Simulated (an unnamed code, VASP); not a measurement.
# Cross-check of CeIn3 between VASP and the unnamed code, part 2 of 3

Wanted: the spread between two codes on one cell, functional and k mesh.

VASP 6.6.1 and the unnamed code.

So far: Starting point; VASP: single point, PBEsol.

In doubt: a part-filled 4f shell, where there is one, can sit in one of many states, so energies may not be the lowest and differences between runs may mislead; derivatives with an open 4f shell can jump between states, which bears on forces and vibrations.

## Step 3: unnamed code: single point, PBEsol

Level of this step: the unnamed code beside VASP: Kohn-Sham DFT, plane waves, PBEsol (unnamed code).

The unnamed code runs on its default PAW (the set named soft_2) files.

The same cell, functional, mesh and smearing now go to the unnamed code, which takes its cutoff from its data sets.

File input.yaml:

```yaml
crystal:
  lattice:
    - [4.69074, 0.0, 0.0]
    - [0.0, 4.69074, 0.0]
    - [0.0, 0.0, 9.38148]
  atoms:
    - { symbol: Ce, position: [0.0, 0.0, 0.0], spin: 1.0 }
    - { symbol: Ce, position: [0.0, 0.0, 0.5], spin: -1.0 }
    - { symbol: In, position: [0.5, 0.5, 0.0] }
    - { symbol: In, position: [0.5, 0.5, 0.5] }
    - { symbol: In, position: [0.5, 0.0, 0.25] }
    - { symbol: In, position: [0.5, 0.0, 0.75] }
    - { symbol: In, position: [0.0, 0.5, 0.25] }
    - { symbol: In, position: [0.0, 0.5, 0.75] }
hamiltonian:
  xc: pbesol
  pseudopotentials: { kind: paw }
magnetization:
  spin_polarized: true
kpoints:
  mp_grid: { grid: [8, 8, 4] }
scf:
  occupations: { method: methfessel_paxton, width: 0.15 }
  n_extra_bands: 9
output:
  forces: true
  stress: true
  eigenvalues: true
  write_density: true
  write_potential: true
  elf: true
  volumetric_format: npy
```

Launch:

```
$ dft run input.yaml --threads 4 --pin off --max-ram 9216MiB --backend cpu --events-out ev --progress --plain --runs-dir out
```

Numbers of over 12 decimals in the logs are rounded to 6 here.

Log:

```text
scf.n_extra_bands = 9 over 51 filled bands (N_el = 102.0): the run solves 60 bands
Engine: dft, aarch64-unknown-linux-gnu
Pseudopotentials: kind: paw
Pseudopotential: Ce, paw, valence charge 12, recommended cutoff 420 eV (normal), Ce.paw
Pseudopotential: In, paw, valence charge 13, recommended cutoff 420 eV (normal), In.paw
Functional definition: PBEsol
  exchange = pbesol_x
  correlation = pbesol_c
Crystal: 8 atoms, lattice volume = 206.421 Å³
Basis set: ecut = 420 eV, 4047 PW (Γ), exchange–correlation on 64×64×128 points (8 copies of the dense FFT grid, shifted against one another)
Bands: 60, of which v1, the nominal top of the filled ones, is band 51 counted from 1 (50 counted from 0)
Symmetry: 16 space group operations
Space group: P4/mmm (ITA 123), of the structure as read, at distance tolerance 5.9e-5 Å
Magnetic group: BNS 123.348 (UNI 1008), of the structure as read, at distance tolerance 5.9e-5 Å
k-points: 45 of 256
Non-local potential: Ce, projectors of the file, l = 0: 3, l = 1: 2, l = 2: 2, l = 3: 3
Non-local potential: In, projectors of the file, l = 0: 2, l = 1: 2, l = 2: 2, l = 3: 2
PAW form: soft (Blöchl's): semilocal exchange-correlation on the pseudo side does not see the compensation charge
PAW frozen core: Ce, regenerated for the run's functional, and the local potential with it (the file was generated under x = pbe(κ = 0.804, μ = 0.219515), c = pbe(β = 0.066725))
PAW frozen core: In, regenerated for the run's functional, and the local potential with it (the file was generated under x = pbe(κ = 0.804, μ = 0.219515), c = pbe(β = 0.066725))
PAW one-centre angular grid: Ce, 590 points (default); XC on 64 Gauss nodes
PAW one-centre angular grid: In, 590 points (default); XC on 64 Gauss nodes
Initial density: superposition of atomic densities (chi_scale 0.1, normalization cell, long waves kept (reshape's long-wave potential 0.00 eV rms))
Starting moments: Σ|m| = 2 μB on 2 of 8 sites
Starting magnetic order: antiferromagnet; a translation exchanges its spin sublattices: spin-degenerate at every k-point
Initial wavefunctions: pseudopotential atomic-orbital guess
Functional: x = pbesol(κ = 0.804, μ = 0.123457), c = pbesol(β = 0.046)
SCF iter   1: F=—  HF=-46127.539314 eV  |F-HF|=—  |Δ(HF+E_count)|=         —  Δρ=5.18e-2 (↑5.18e-2 ↓5.18e-2)  dr2=1.09e1  dr2_m=4.84e-1  M=0.000 μB ∫|m|=1.481 μB  β_m=0.30  ethr=3.10e-3  ⟨swp⟩=6.4  Hψ=9437  notcnv=0
Mixer restart at iter 1: flushing history
preconditioner: auto → Kerker (q_TF=auto, 2.426 Å⁻¹)  [metal: Δε(μ)=0.018 eV  Ē_g=12.020 eV  σ=0.150 eV  W_gap=0.07  n_scr=54 (ndim 8)  ℏωp=25.6 eV  f_vac=0.001  D(μ)=10.19/eV (n_scr^D=76)]
spin=Collinear: Kerker preconditioning applied to the charge; magnetization (m = ρ↑ − ρ↓) channel mixes plain (no charge-response kernel on spin).
SCF iter   2: F=—  HF=-46126.767689 eV  |F-HF|=—  |Δ(HF+E_count)|=   7.72e-1  Δρ=3.60e-2 (↑3.60e-2 ↓3.60e-2)  dr2=5.21e0  dr2_m=2.62e-1  M=0.000 μB ∫|m|=1.627 μB  β_m=0.58  ethr=3.10e-3  ⟨swp⟩=5.8  Hψ=6563  notcnv=0  defer=38
SCF iter   3: F=—  HF=-46116.714696 eV  |F-HF|=—  |Δ(HF+E_count)|=    1.01e1  Δρ=6.27e-2 (↑6.27e-2 ↓6.27e-2)  dr2=6.40e0  dr2_m=6.34e0  M=0.000 μB ∫|m|=1.899 μB  β_m=0.49  ethr=3.10e-3  ⟨swp⟩=8.6  Hψ=10620  notcnv=1  defer=21  recentre
SCF iter   4: F=—  HF=-46125.628161 eV  |F-HF|=—  |Δ(HF+E_count)|=    8.91e0  Δρ=1.33e-2 (↑1.33e-2 ↓1.33e-2)  dr2=6.10e-1  dr2_m=1.39e-1  M=0.000 μB ∫|m|=0.813 μB  β_m=0.75  ethr=3.10e-3  ⟨swp⟩=5.1  Hψ=4727  notcnv=0  defer=75
SCF iter   5: F=—  HF=-46110.872997 eV  |F-HF|=—  |Δ(HF+E_count)|=    1.48e1  Δρ=6.32e-2 (↑6.32e-2 ↓6.32e-2)  dr2=1.01e1  dr2_m=5.74e0  M=0.000 μB ∫|m|=2.085 μB  β_m=0.87  ethr=5.98e-4  ⟨swp⟩=6.2  Hψ=7903  notcnv=0  defer=11  recentre
SCF iter   6: F=—  HF=-46125.325546 eV  |F-HF|=—  |Δ(HF+E_count)|=    1.45e1  Δρ=3.12e-2 (↑3.12e-2 ↓3.12e-2)  dr2=2.04e-1  dr2_m=1.81e0  M=0.000 μB ∫|m|=0.878 μB  β_m=0.55  ethr=5.98e-4  ⟨swp⟩=6.0  Hψ=7447  notcnv=0  defer=27
SCF iter   7: F=—  HF=-46122.845836 eV  |F-HF|=—  |Δ(HF+E_count)|=         —  Δρ=3.58e-2 (↑3.58e-2 ↓3.58e-2)  dr2=1.91e0  dr2_m=2.06e0  M=0.000 μB ∫|m|=1.156 μB  β_m=0.55  ethr=2.00e-4  ⟨swp⟩=4.2  Hψ=4431  notcnv=0  defer=3
Mixer restart at iter 7: flushing history
SCF iter   8: F=—  HF=-46125.086244 eV  |F-HF|=—  |Δ(HF+E_count)|=    2.24e0  Δρ=2.25e-2 (↑2.25e-2 ↓2.25e-2)  dr2=1.68e-1  dr2_m=9.29e-1  M=0.000 μB ∫|m|=1.709 μB  β_m=0.78  ethr=2.00e-4  ⟨swp⟩=12.0  Hψ=14148  notcnv=0  defer=27
[...]
Mixer restart at iter 13: flushing history
iteration 13: the input's own smearing fills from here on; a Gaussian of 0.15 eV has filled iterations ahead of it
SCF iter  14: F=—  HF=-46125.528716 eV  |F-HF|=—  |Δ(HF+E_count)|=   3.19e-2  S|Δr|=    0.00e0  Δρ=1.04e-2 (↑1.04e-2 ↓1.04e-2)  dr2=5.56e-1  dr2_m=1.01e-1  M=0.000 μB ∫|m|=2.028 μB  β_m=0.35  ethr=1.73e-8  ⟨swp⟩=8.6  Hψ=13009  notcnv=0  defer=2  recentre
SCF iter  15: F=—  HF=-46125.496233 eV  |F-HF|=—  |Δ(HF+E_count)|=   3.25e-2  S|Δr|=    0.00e0  Δρ=2.81e-4 (↑2.81e-4 ↓2.81e-4)  dr2=5.40e-4  dr2_m=3.13e-5  M=0.000 μB ∫|m|=1.684 μB  β_m=0.44  ethr=1.73e-8  ⟨swp⟩=8.0  Hψ=12498  notcnv=0  defer=1
SCF iter  16: F=—  HF=-46125.496492 eV  |F-HF|=—  |Δ(HF+E_count)|=   2.59e-4  S|Δr|=    0.00e0  Δρ=4.16e-4 (↑4.16e-4 ↓4.16e-4)  dr2=4.42e-4  dr2_m=2.42e-4  M=0.000 μB ∫|m|=1.716 μB  β_m=0.62  ethr=1.73e-8  ⟨swp⟩=4.0  Hψ=6020  notcnv=0
SCF iter  17: F=—  HF=-46125.496535 eV  |F-HF|=—  |Δ(HF+E_count)|=   4.31e-5  S|Δr|=    0.00e0  Δρ=1.92e-4 (↑1.92e-4 ↓1.92e-4)  dr2=1.19e-4  dr2_m=4.72e-5  M=0.000 μB ∫|m|=1.719 μB  β_m=0.59  ethr=1.73e-8  ⟨swp⟩=4.1  Hψ=5993  notcnv=0
SCF iter  18: F=—  HF=-46125.496535 eV  |F-HF|=—  |Δ(HF+E_count)|=   1.12e-7  S|Δr|=    0.00e0  Δρ=1.15e-5 (↑1.15e-5 ↓1.15e-5)  dr2=3.83e-7  dr2_m=1.33e-7  M=0.000 μB ∫|m|=1.718 μB  β_m=0.75  ethr=1.73e-8  ⟨swp⟩=3.7  Hψ=5657  notcnv=0
SCF iter  19: F=—  HF=-46125.496535 eV  |F-HF|=—  |Δ(HF+E_count)|=   1.50e-7  S|Δr|=    0.00e0  Δρ=5.54e-6 (↑5.54e-6 ↓5.54e-6)  dr2=2.41e-7  dr2_m=1.17e-8  M=0.000 μB ∫|m|=1.718 μB  β_m=0.78  ethr=3.75e-10  ⟨swp⟩=3.7  Hψ=5702  notcnv=0
iter 20 did not close the SCF: its close was put off for a magnetic moment that had not settled (scf_convergence_deferred on its scf_iter line)
SCF iter  20: F=-46125.496535 eV  HF=-46125.496535 eV  |F-HF|=1.56e-8  |Δ(HF+E_count)|=   1.51e-9  S|Δr|=    0.00e0  Δρ=2.35e-6 (↑2.35e-6 ↓2.35e-6)  dr2=2.03e-8  dr2_m=6.17e-9  M=0.000 μB ∫|m|=1.719 μB  β_m=0.89  ethr=9.80e-11  ⟨swp⟩=18.2  Hψ=25591  notcnv=0
SCF iter  21: F=-46125.496535 eV  HF=-46125.496535 eV  |F-HF|=2.91e-10  |Δ(HF+E_count)|=  3.06e-10  S|Δr|=    0.00e0  Δρ=3.32e-7 (↑3.32e-7 ↓3.32e-7)  dr2=5.62e-10  dr2_m=7.06e-11  M=0.000 μB ∫|m|=1.719 μB  ethr=1.99e-11  ⟨swp⟩=6.4  Hψ=17911  notcnv=0
SCF 1 converged in 21 iterations: F = -46125.496535 eV  dr2 = 5.62e-10
  greatest PAW one-centre occupation: 0.981 electrons in one spin orbital (limit 2), on the In atom at site 3 (counted from 0), in its partial waves of l = 2
this state was not tested for a lower state beside it, because cold or Methfessel-Paxton smearing, or corrected tetrahedra, fill the levels in a way that the test cannot read (fill_not_monotonic; see scf.lower_state_search)
SCF converged after 21 iterations
Magnetization: 0.0000 μB (51.0000 up, 51.0000 down)
Absolute magnetization: 1.7209 μB (∫|ρ↑−ρ↓|, with the PAW one-centre terms)
Spin contamination: 0.6125 ħ² per cell (⟨S²⟩ above its minimum at these occupations)
Per-site moments (μB) at R_I (Å): [(-0.749240, 1.368202), (0.749240, 1.368202), (-0.017922, 1.368202), (0.017922, 1.368202), (2.2171069685758826e-18, 1.368202), (3.3798437437474666e-18, 1.368202), (7.78485393249682e-18, 1.368202), (-2.1879032201734813e-18, 1.368202)]
Free energy (F): -46125.496535 eV
Harris-Foulkes:  -46125.496535 eV  (|F-HF|=2.91e-10)
Internal energy: -46125.502839 eV  (E = F + TS)
E sigma→0 (E₀):  -46125.498111 eV
Entropy (-TS):   0.006303 eV (0.788 meV/atom)
Fermi energy:    11.759746 eV
--- Per-component energies (eV) ---
  E_band       = -76.874146
  E_kinetic    = 2198.773065
  E_local      = -7015.469569  (includes V_loc(G=0)·N_el)
  E_nonlocal   = 2123.601548
  E_hartree    = 2724.616251
  E_xc         = -1728.497835
  E_vxc        = -1098.557099  (∫ρ·V_xc dr)
  E_paw        = -35273.180761  (= ΣΔE_a)
  E_vpaw       = -1734.455168  (= ΣTr[D̂ρ^β])
  E_aug_tail   = 0.000150  (compensation charges beyond the density's cutoff)
  E_ewald      = -9157.213693
  E_core_change = 1.868006  (= ΣΔE_core)
  E_smearing   = 0.006303  (= −TS)
  E_closure    = -0.000000  (closes the sum)
  Σ components = -46125.496535   (vs F -46125.496535, Δ=0.00e0)
--- Forces (eV/Å), atoms counted from 1 ---
  atom   1  Ce     0.00000000     0.00000000     0.00000000
  atom   2  Ce    -0.00000000     0.00000000     0.00000000
  atom   3  In     0.00000000    -0.00000000     0.00000000
  atom   4  In    -0.00000000    -0.00000000     0.00000000
  atom   5  In    -0.00000000     0.00000000    -0.00000000
  atom   6  In    -0.00000000     0.00000000     0.00000000
  atom   7  In     0.00000000     0.00000000    -0.00000000
  atom   8  In     0.00000000     0.00000000     0.00000000
  max |Σ_I F_I| component: 5.76e-29 eV/Å
--- Stress (GPa, compression-positive) ---
       -2.506918       0.000000       0.000000
        0.000000      -2.506918       0.000000
        0.000000       0.000000      -2.441094
  P = ⅓ Tr σ = -2.4850 GPa (-24.850 kbar)
--- Band table (eV; the first three rows and the last of 90) ---
  k-point 0 ↑: bands = [... 47 lower, 10.6179, 10.6179, 10.7091, 11.7586, 11.7586, 11.9228, 12.0932, 12.1243, ... 5 higher]
  k-point 1 ↑: bands = [... 47 lower, 10.6005, 10.9857, 11.1575, 11.7483, 11.7483, 11.9165, 12.0204, 12.1481, ... 5 higher]
  k-point 2 ↑: bands = [... 47 lower, 10.5281, 11.5512, 11.5710, 11.6607, 11.7370, 11.7370, 11.8959, 12.1513, ... 5 higher]
  k-point 44 ↓: bands = [... 47 lower, 10.1103, 10.7658, 10.7658, 10.7779, 10.7779, 11.9012, 11.9012, 11.9392, ... 5 higher]
```

Elapsed: 65 s, on 4 threads of Arm Neoverse N1, shared host; peak memory 1.1 GiB.

Reading the cycles: dr2 is the Hartree energy of the density residual (eV), the measure of convergence; HF is the Harris–Foulkes estimate of the energy, which meets the free energy F at convergence.

The run ends at a pressure of -2.48 GPa.

## Step 4: Comparison

Known differences besides the PAW data sets themselves: the cutoff is 420 eV in the unnamed code and 400 eV in VASP; the unnamed code makes its cores anew for this functional, VASP keeps those of its PBE data sets; VASP leaves aspherical gradient terms in its spheres out (LASPH is not set), the unnamed code keeps them; site moments are counted in spheres of each program's own size. Total energies have different zeros and are not compared.

The two programs side by side:

| quantity | unnamed code | VASP | difference |
| --- | --- | --- | --- |
| pressure (GPa) | -2.48 | -2.75 | +0.26 |
| moment on Ce1 (μB) | -0.75 | 0.69 | -1.44 |
| moment on Ce2 (μB) | 0.75 | -0.69 | +1.44 |

## Step 5: unnamed code: single point, PBE

With cell and atoms fixed, the geometry can't cause a difference; cores, projectors, grids and the points listed under the comparison can.

input.yaml: that of step 3 with these lines changed.

```diff
@@ -15,3 +15,3 @@
 hamiltonian:
-  xc: pbesol
+  xc: pbe
   pseudopotentials: { kind: paw }
@@ -28,5 +28 @@
   eigenvalues: true
-  write_density: true
-  write_potential: true
-  elf: true
-  volumetric_format: npy
```

Log:

```text
[...]
Crystal: 8 atoms, lattice volume = 206.421 Å³
Basis set: ecut = 420 eV, 4047 PW (Γ), exchange–correlation on 64×64×128 points (8 copies of the dense FFT grid, shifted against one another)
Bands: 60, of which v1, the nominal top of the filled ones, is band 51 counted from 1 (50 counted from 0)
Symmetry: 16 space group operations
[...]
k-point 1 ↑: bands = [... 47 lower, 10.7788, 11.1707, 11.3376, 11.9158, 11.9158, 12.1077, 12.2548, 12.3843, ... 5 higher]
  k-point 2 ↑: bands = [... 47 lower, 10.7063, 11.7255, 11.7810, 11.8511, 11.9050, 11.9050, 12.1069, 12.4275, ... 5 higher]
  k-point 44 ↓: bands = [... 47 lower, 10.2984, 10.9396, 10.9396, 10.9506, 10.9506, 12.0657, 12.0657, 12.1118, ... 5 higher]
[key lines of the parts left out:]
SCF converged after 23 iterations
Magnetization: 0.0000 μB (51.0000 up, 51.0000 down)
Free energy (F): -46741.621297 eV
Fermi energy:    11.934929 eV
P = ⅓ Tr σ = 0.9535 GPa (9.535 kbar)
```

Elapsed: 62 s, on 4 threads; peak memory 1.1 GiB; 4.1 min of CPU time.

The run ends at a pressure of 0.95 GPa.

## Step 6: VASP: single point, PBE

The same cell, functional, mesh and smearing now go to VASP, with its own data sets and cutoff.

File INCAR:

```
SYSTEM = CeIn3
PREC = Accurate
ENCUT = 400
EDIFF = 1E-06
NELM = 150
ISMEAR = 1
SIGMA = 0.15
LREAL = .FALSE.
ALGO = Normal
GGA = PE
NBANDS = 67
ISPIN = 2
MAGMOM = 1 -1 0 0 0 0 0 0
LMAXMIX = 6
AMIX = 0.2
BMIX = 1E-04
AMIX_MAG = 0.8
BMIX_MAG = 1E-04
LORBIT = 11
LWAVE = .FALSE.
LCHARG = .FALSE.
KPAR = 4
```

File POSCAR:

```
CeIn3
1.0
    4.6907400000      0.0000000000      0.0000000000
    0.0000000000      4.6907400000      0.0000000000
    0.0000000000      0.0000000000      9.3814800000
Ce In
2 6
Direct
    0.0000000000      0.0000000000      0.0000000000
    0.0000000000      0.0000000000      0.5000000000
    0.5000000000      0.5000000000      0.0000000000
    0.5000000000      0.5000000000      0.5000000000
    0.5000000000      0.0000000000      0.2500000000
    0.5000000000      0.0000000000      0.7500000000
    0.0000000000      0.5000000000      0.2500000000
    0.0000000000      0.5000000000      0.7500000000
```

File KPOINTS:

```
Automatic mesh
0
Gamma
8 8 4
0 0 0
```

The projector-augmented-wave data sets are Ce and In_d (PBE family, release 64).

Launch:

```
$ mpirun -np 4 vasp_std
```

Log:

```text
[banner, memory and clock lines left out]
running    4 mpi-ranks, on    1 nodes
[...]
LDA part: xc-table for (Slater+PW92), standard interpolation
 POSCAR, INCAR and KPOINTS ok, starting setup
[...]
entering main loop
       N       E                     dE             d eps       ncg     rms          rms(c)
DAV:   1     0.105942926244E+04    0.10594E+04   -0.38256E+04 12060   0.178E+03
DAV:   2     0.193646750940E+03   -0.86578E+03   -0.80667E+03 12060   0.429E+02
DAV:   3    -0.857507306575E+01   -0.20222E+03   -0.19191E+03 14662   0.215E+02
DAV:   4    -0.301136382032E+02   -0.21539E+02   -0.20092E+02 15203   0.692E+01
[...]
DAV:  15    -0.305479753594E+02   -0.15521E-04   -0.36171E-05 14696   0.188E-02    0.534E-02
DAV:  16    -0.305479672854E+02    0.80740E-05   -0.21744E-05 13932   0.171E-02    0.949E-03
DAV:  17    -0.305479666513E+02    0.63407E-06   -0.25742E-06 11591   0.819E-03
   1 F= -.30547967E+02 E0= -.30551702E+02  d E =0.112059E-01  mag=     0.0000
```

Hardware: 4 MPI ranks of AMD EPYC 7R43 (Zen 3), shared host.

Parts of OUTCAR (step 6):

```text
  Total        0.8042188      0.8042188      0.8820188      0.0000000      0.0000000     -0.0000000
  in kB        6.2421000      6.2421000      6.8459595      0.0000000      0.0000000     -0.0000000
  external PRESSURE =       6.4433865 kB  Pullay stress =       0.0000000 kB

 POSITION                                       TOTAL-FORCE (eV/Angst)
 -----------------------------------------------------------------------------------
      0.00000      0.00000      0.00000        -0.000000     -0.000000      0.000000
      0.00000      0.00000      4.69074        -0.000000     -0.000000      0.000000
      2.34537      2.34537      0.00000        -0.000000     -0.000000     -0.000000
      2.34537      2.34537      4.69074        -0.000000     -0.000000     -0.000000
      2.34537      0.00000      2.34537        -0.000000      0.000000      0.000000
      2.34537      0.00000      7.03611        -0.000000      0.000000      0.000000
      0.00000      2.34537      2.34537         0.000000      0.000000      0.000000
      0.00000      2.34537      7.03611        -0.000000      0.000000      0.000000
 -----------------------------------------------------------------------------------
    total drift:                                0.000000      0.000000     -0.000000

  FREE ENERGIE OF THE ION-ELECTRON SYSTEM (eV)
  ---------------------------------------------------
  free  energy   TOTEN  =       -30.5479666513 eV

  energy  without entropy=      -30.5591725091  energy(sigma->0) =      -30.55170194

 magnetization (x)
# of ion       s       p       d       f       tot
--------------------------------------------------
    1       -0.002  -0.003   0.020   0.711   0.725
    2        0.002   0.003  -0.020  -0.711  -0.725
    3        0.000   0.012   0.000   0.000   0.012
    4       -0.000  -0.012  -0.000   0.000  -0.012
    5        0.000   0.000   0.000   0.000   0.000
    6        0.000   0.000   0.000   0.000   0.000
    7        0.000   0.000   0.000   0.000   0.000
    8        0.000   0.000   0.000   0.000   0.000
--------------------------------------------------
tot          0.000   0.000   0.000  -0.000  -0.000

[... 2 parts as in an earlier step ...]

[... 1 further part left out ...]
[key lines of the parts left out:]
E-fermi :   8.0775
```

The run ends at a pressure of 0.64 GPa.

## Step 7: Comparison

Compared:

| quantity | unnamed code | VASP | difference |
| --- | --- | --- | --- |
| pressure (GPa) | 0.95 | 0.64 | +0.31 |
| moment on Ce1 (μB) | 0.79 | 0.72 | +0.07 |
| moment on Ce2 (μB) | -0.79 | -0.72 | -0.07 |

(Continued in part 3 of 3.)

[Lines on the potential files, build, host, timing and source positions are cut from VASP's logs without a mark.]

[Logs are printed without paths, hosts, clocks, repeated set-up lines and the standing remarks that a program may print on its own settings, such as how far it seeks lower states.]

[Hosts, paths, dates, database ids (printed as entryN), source tags and the programs' standing remarks are cut or masked in the printed files.]
